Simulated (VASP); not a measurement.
# W3F in VASP: relaxation of the atoms with PBE

Aim: the relaxation of the atoms of W3F with PBE.

All numbers are computed with VASP 6.6.1; they aren't measurements. Logs are shortened: lines on timing, memory, paths and dates and some standing lists are left out, and cuts for length are marked.

**1. The cell of the first run**

The cell holds a slab with vacuum, 4 atoms: a = 2.855 Å, b = 2.855 Å, c = 19.444 Å, α = 90.00°, β = 90.00°, γ = 90.00°.

**2. Relaxation of the atoms, PBE**

The input, INCAR:

```
  PREC = Accurate
  ENCUT = 520
  EDIFF = 1E-7
  ISMEAR = 0
  SIGMA = 0.1
  LREAL = F
  LASPH = T
  NELM = 120
  ALGO = Normal
  ISIF = 2
  LWAVE = F
  LCHARG = F
  LDIPOL = T
  IDIPOL = 3
  DIPOL = 0.5 0.5 0.344
  GGA = PE
  IBRION = 2
  NSW = 36
  EDIFFG = -0.025
  GGA_COMPAT = F
  NELMIN = 4
  NELMDL = -8
```

The input, KPOINTS:

```
regular mesh
0
Gamma
  9 9 1
```

The input, POSCAR:

```
W3F
1.0
    2.8545944806      0.0000000000      0.0000000000
    0.0000000000      2.8545944806      0.0000000000
    0.0000000000      0.0000000000     19.4438254565
W F
3 1
Selective dynamics
Direct
    0.5000000000      0.5000000000      0.2057208346  F F F
    0.0000000000      0.0000000000      0.3071090611  F F F
    0.5000000000      0.5000000000      0.4085526006  F F F
    1.0000000000      1.0000000000      0.4555057846  F F T
```

Potentials or basis: VASP PAW PBE potentials, release 64 (W_sv, F).

Launch:

```
$ cat potpaw_PBE.64/W_sv/POTCAR potpaw_PBE.64/F/POTCAR > POTCAR
$ mpirun -np 1 vasp_std > vasp.out
```

OUTCAR:

```text
PREC = Accurate
   ENCUT = 520
   EDIFF = 1E-7
   ISMEAR = 0
   LREAL = F
   LASPH = T
   NELM = 120
   ISIF = 2
   GGA = PE
   IBRION = 2
   NSW = 36
   EDIFFG = -0.025
   NELMIN = 4
   NELMDL = -8

 ion  position               nearest neighbor table
   1  0.500  0.500  0.206-   2 2.82   2 2.82   2 2.82   2 2.82
   2  0.000  0.000  0.307-   1 2.82   1 2.82   1 2.82   1 2.82   3 2.82   3 2.82   3 2.82   3 2.82

   3  0.500  0.500  0.409-   4 2.22   4 2.22   4 2.22   4 2.22   2 2.82   2 2.82   2 2.82   2 2.82

   4  0.000  0.000  0.456-   3 2.22   3 2.22   3 2.22   3 2.22

  LATTYP: Found a simple tetragonal cell.
 ALAT       =     2.8545944806
 C/A-ratio  =     6.8114142267

  Lattice vectors:

 A1 = (   2.8545944806,   0.0000000000,   0.0000000000)
 A2 = (   0.0000000000,   2.8545944806,   0.0000000000)
 A3 = (   0.0000000000,   0.0000000000,  19.4438254565)

Analysis of symmetry for initial positions (statically):
=====================================================================
 Subroutine PRICEL returns:
 Original cell was already a primitive cell.

 Routine SETGRP: Setting up the symmetry group for a
 simple tetragonal supercell.

 Subroutine GETGRP returns: Found  8 space group operations
 (whereof  8 operations were pure point group operations)
 out of a pool of 16 trial point group operations.

The static configuration has the point symmetry C_4v.

Analysis of symmetry for dynamics (positions and initial velocities):
=====================================================================
 Subroutine PRICEL returns:
 Original cell was already a primitive cell.

 Routine SETGRP: Setting up the symmetry group for a
 simple tetragonal supercell.

 Subroutine GETGRP returns: Found  8 space group operations
 (whereof  8 operations were pure point group operations)
 out of a pool of 16 trial point group operations.

The dynamic configuration has the point symmetry C_4v.

Analysis of constrained symmetry for selective dynamics:
=====================================================================
 Subroutine PRICEL returns:
 Original cell was already a primitive cell.

[... 123 lines left out ...]
  Fermi-wavevector in a.u.,A,eV,Ry     =   1.107091  2.092099 16.675989  1.225651
  Thomas-Fermi vector in A             =   2.243601
   LORBIT       =      0    0 simple, 1 ext, 2 COOP (PROOUT), +10 PAW based schemes
   GGA     = PE    functional components
   LHFCALC =     F    Hartree Fock is set to
   AEXX    =    0.0000 exact exchange contribution
   IVDW    =     0    specifies the selected vdW correction
   LEPSILON=     F    determine dielectric tensor
   LRPA    =     F    only Hartree local field effects (RPA)
 conjugate gradient relaxation of ions
 non-spin polarized calculation
 Gauss-broadening in eV      SIGMA  =   0.10
  energy-cutoff  :      520.00
  volume of cell :      158.44
 maximum number of plane-waves:      4297
 NGX is ok and might be reduce to    24
   NGX = 11   NGY = 11   NGZ = 73

--------------------------------------- Ionic step        1  -------------------------------------------

 number of electron      48.9999995 magnetization

 Free energy of the ion-electron system (eV)
  ---------------------------------------------------
  ext. energy  EPLUGINS =         0.00000000
  ---------------------------------------------------
  free energy    TOTEN  =       -38.03579705 eV

  energy without entropy =      -38.00145889  energy(sigma->0) =      -38.01862797

------------------------ aborting loop because EDIFF is reached ----------------------------------------

  FORCE on cell =-STRESS in cart. coord.  units (eV):
  Direction    XX          YY          ZZ          XY          YZ          ZX
  --------------------------------------------------------------------------------------
  -------------------------------------------------------------------------------------
  Total       -1.6136492     -1.6136492      7.0334461      0.0000000      0.0000000      0.0000000
  in kB      -16.3173322    -16.3173322     71.1226923      0.0000000      0.0000000      0.0000000
  external PRESSURE =      12.8293427 kB  Pullay stress =       0.0000000 kB
[... 57 lines left out ...]
  FREE ENERGIE OF THE ION-ELECTRON SYSTEM (eV)
  ---------------------------------------------------
  free  energy   TOTEN  =       -39.0140973443 eV

  energy  without entropy=      -38.9765658625  energy(sigma->0) =      -38.99533160

 dipolmoment           0.000000      0.000000     -0.044364 electrons x Angstroem

--------------------------------------- Ionic step        3  -------------------------------------------

 number of electron      48.9999996 magnetization

------------------------ aborting loop because EDIFF is reached ----------------------------------------
[... 109 lines left out ...]
--------------------------------------- Ionic step        6  -------------------------------------------

 number of electron      48.9999993 magnetization

 dipolmoment           0.000000      0.000000      0.046405 electrons x Angstroem

 Free energy of the ion-electron system (eV)
  ---------------------------------------------------
  ext. energy  EPLUGINS =         0.00000000
  ---------------------------------------------------
  free energy    TOTEN  =       -39.34056184 eV

  energy without entropy =      -39.29858591  energy(sigma->0) =      -39.31957387

 E-fermi :   0.2443     XC(G=0):  -5.6538

 val. band max:        0.2411484796   @ k =   0.3333   0.2222   0.0000
 cond. band min:       0.2516255313   @ k =   0.1111   0.0000   0.0000
 fundamental gap:      0.0104770517
 Fermi energy:         0.2443310315

 k-point     1 :       0.0000    0.0000    0.0000
  band No.  band energies     occupation
      1     -74.1532      2.00000
      2     -73.5360      2.00000
      3     -73.2442      2.00000
      4     -38.5524      2.00000
      5     -38.0017      2.00000
      6     -38.0017      2.00000
[... 469 lines left out ...]
     28       4.0125      0.00000
     29       4.1493      0.00000

------------------------ aborting loop because EDIFF is reached ----------------------------------------

 vacuum level on the upper side and lower side of the slab       (xc-potential included)         0.495        -0.507

  FORCE on cell =-STRESS in cart. coord.  units (eV):
  Direction    XX          YY          ZZ          XY          YZ          ZX
  --------------------------------------------------------------------------------------
  -------------------------------------------------------------------------------------
  Total       -6.4481624     -6.4481624     -0.3764454      0.0000000      0.0000000      0.0000000
  in kB      -65.2042633    -65.2042633     -3.8066414      0.0000000      0.0000000      0.0000000
  external PRESSURE =     -44.7383893 kB  Pullay stress =       0.0000000 kB
[... 19 lines left out ...]
  FREE ENERGIE OF THE ION-ELECTRON SYSTEM (eV)
  ---------------------------------------------------
  free  energy   TOTEN  =       -39.3405618410 eV

  energy  without entropy=      -39.2985859071  energy(sigma->0) =      -39.31957387

 reached required accuracy - stopping structural energy minimisation

 vacuum level on the upper side and lower side of the slab         5.972         4.943
```

Wall time 14 min (1 thread of AMD EPYC 7R13, shared host); peak memory 0.28 GiB.

Results:

```yaml
Free_energy: -39.3406 eV
Energy_gained_by_relaxing: 326.2 meV/atom
Ionic_steps: 6
Band_gap_on_the_k_mesh: zero (an odd number of electrons rules out a gap without spin polarisation)
```

Step by step:
```tsv
step	energy change (eV)	largest force on free atoms (eV/Å)	pressure (GPa)
1	0.0000	5.1607	1.28
2	-0.9783	2.5956	-2.01
3	-1.2917	0.4909	-4.04
4	-1.3046	0.0523	-4.42
5	-1.3047	0.0356	-4.49
6	-1.3048	0.0179	-4.47
```

Final structure:
```
CELL_PARAMETERS angstrom
2.85459 0.00000 0.00000
0.00000 2.85459 0.00000
0.00000 0.00000 19.44383
ATOMIC_POSITIONS crystal
W 0.50000 0.50000 0.20572
W 0.00000 0.00000 0.30711
W 0.50000 0.50000 0.40855
F 0.00000 0.00000 0.48182
```

Caveat: spin-orbit coupling is left out, which moves the levels of the heavy elements; an odd number of electrons without spin polarisation forces a metal; a magnetic or distorted state may lie lower.
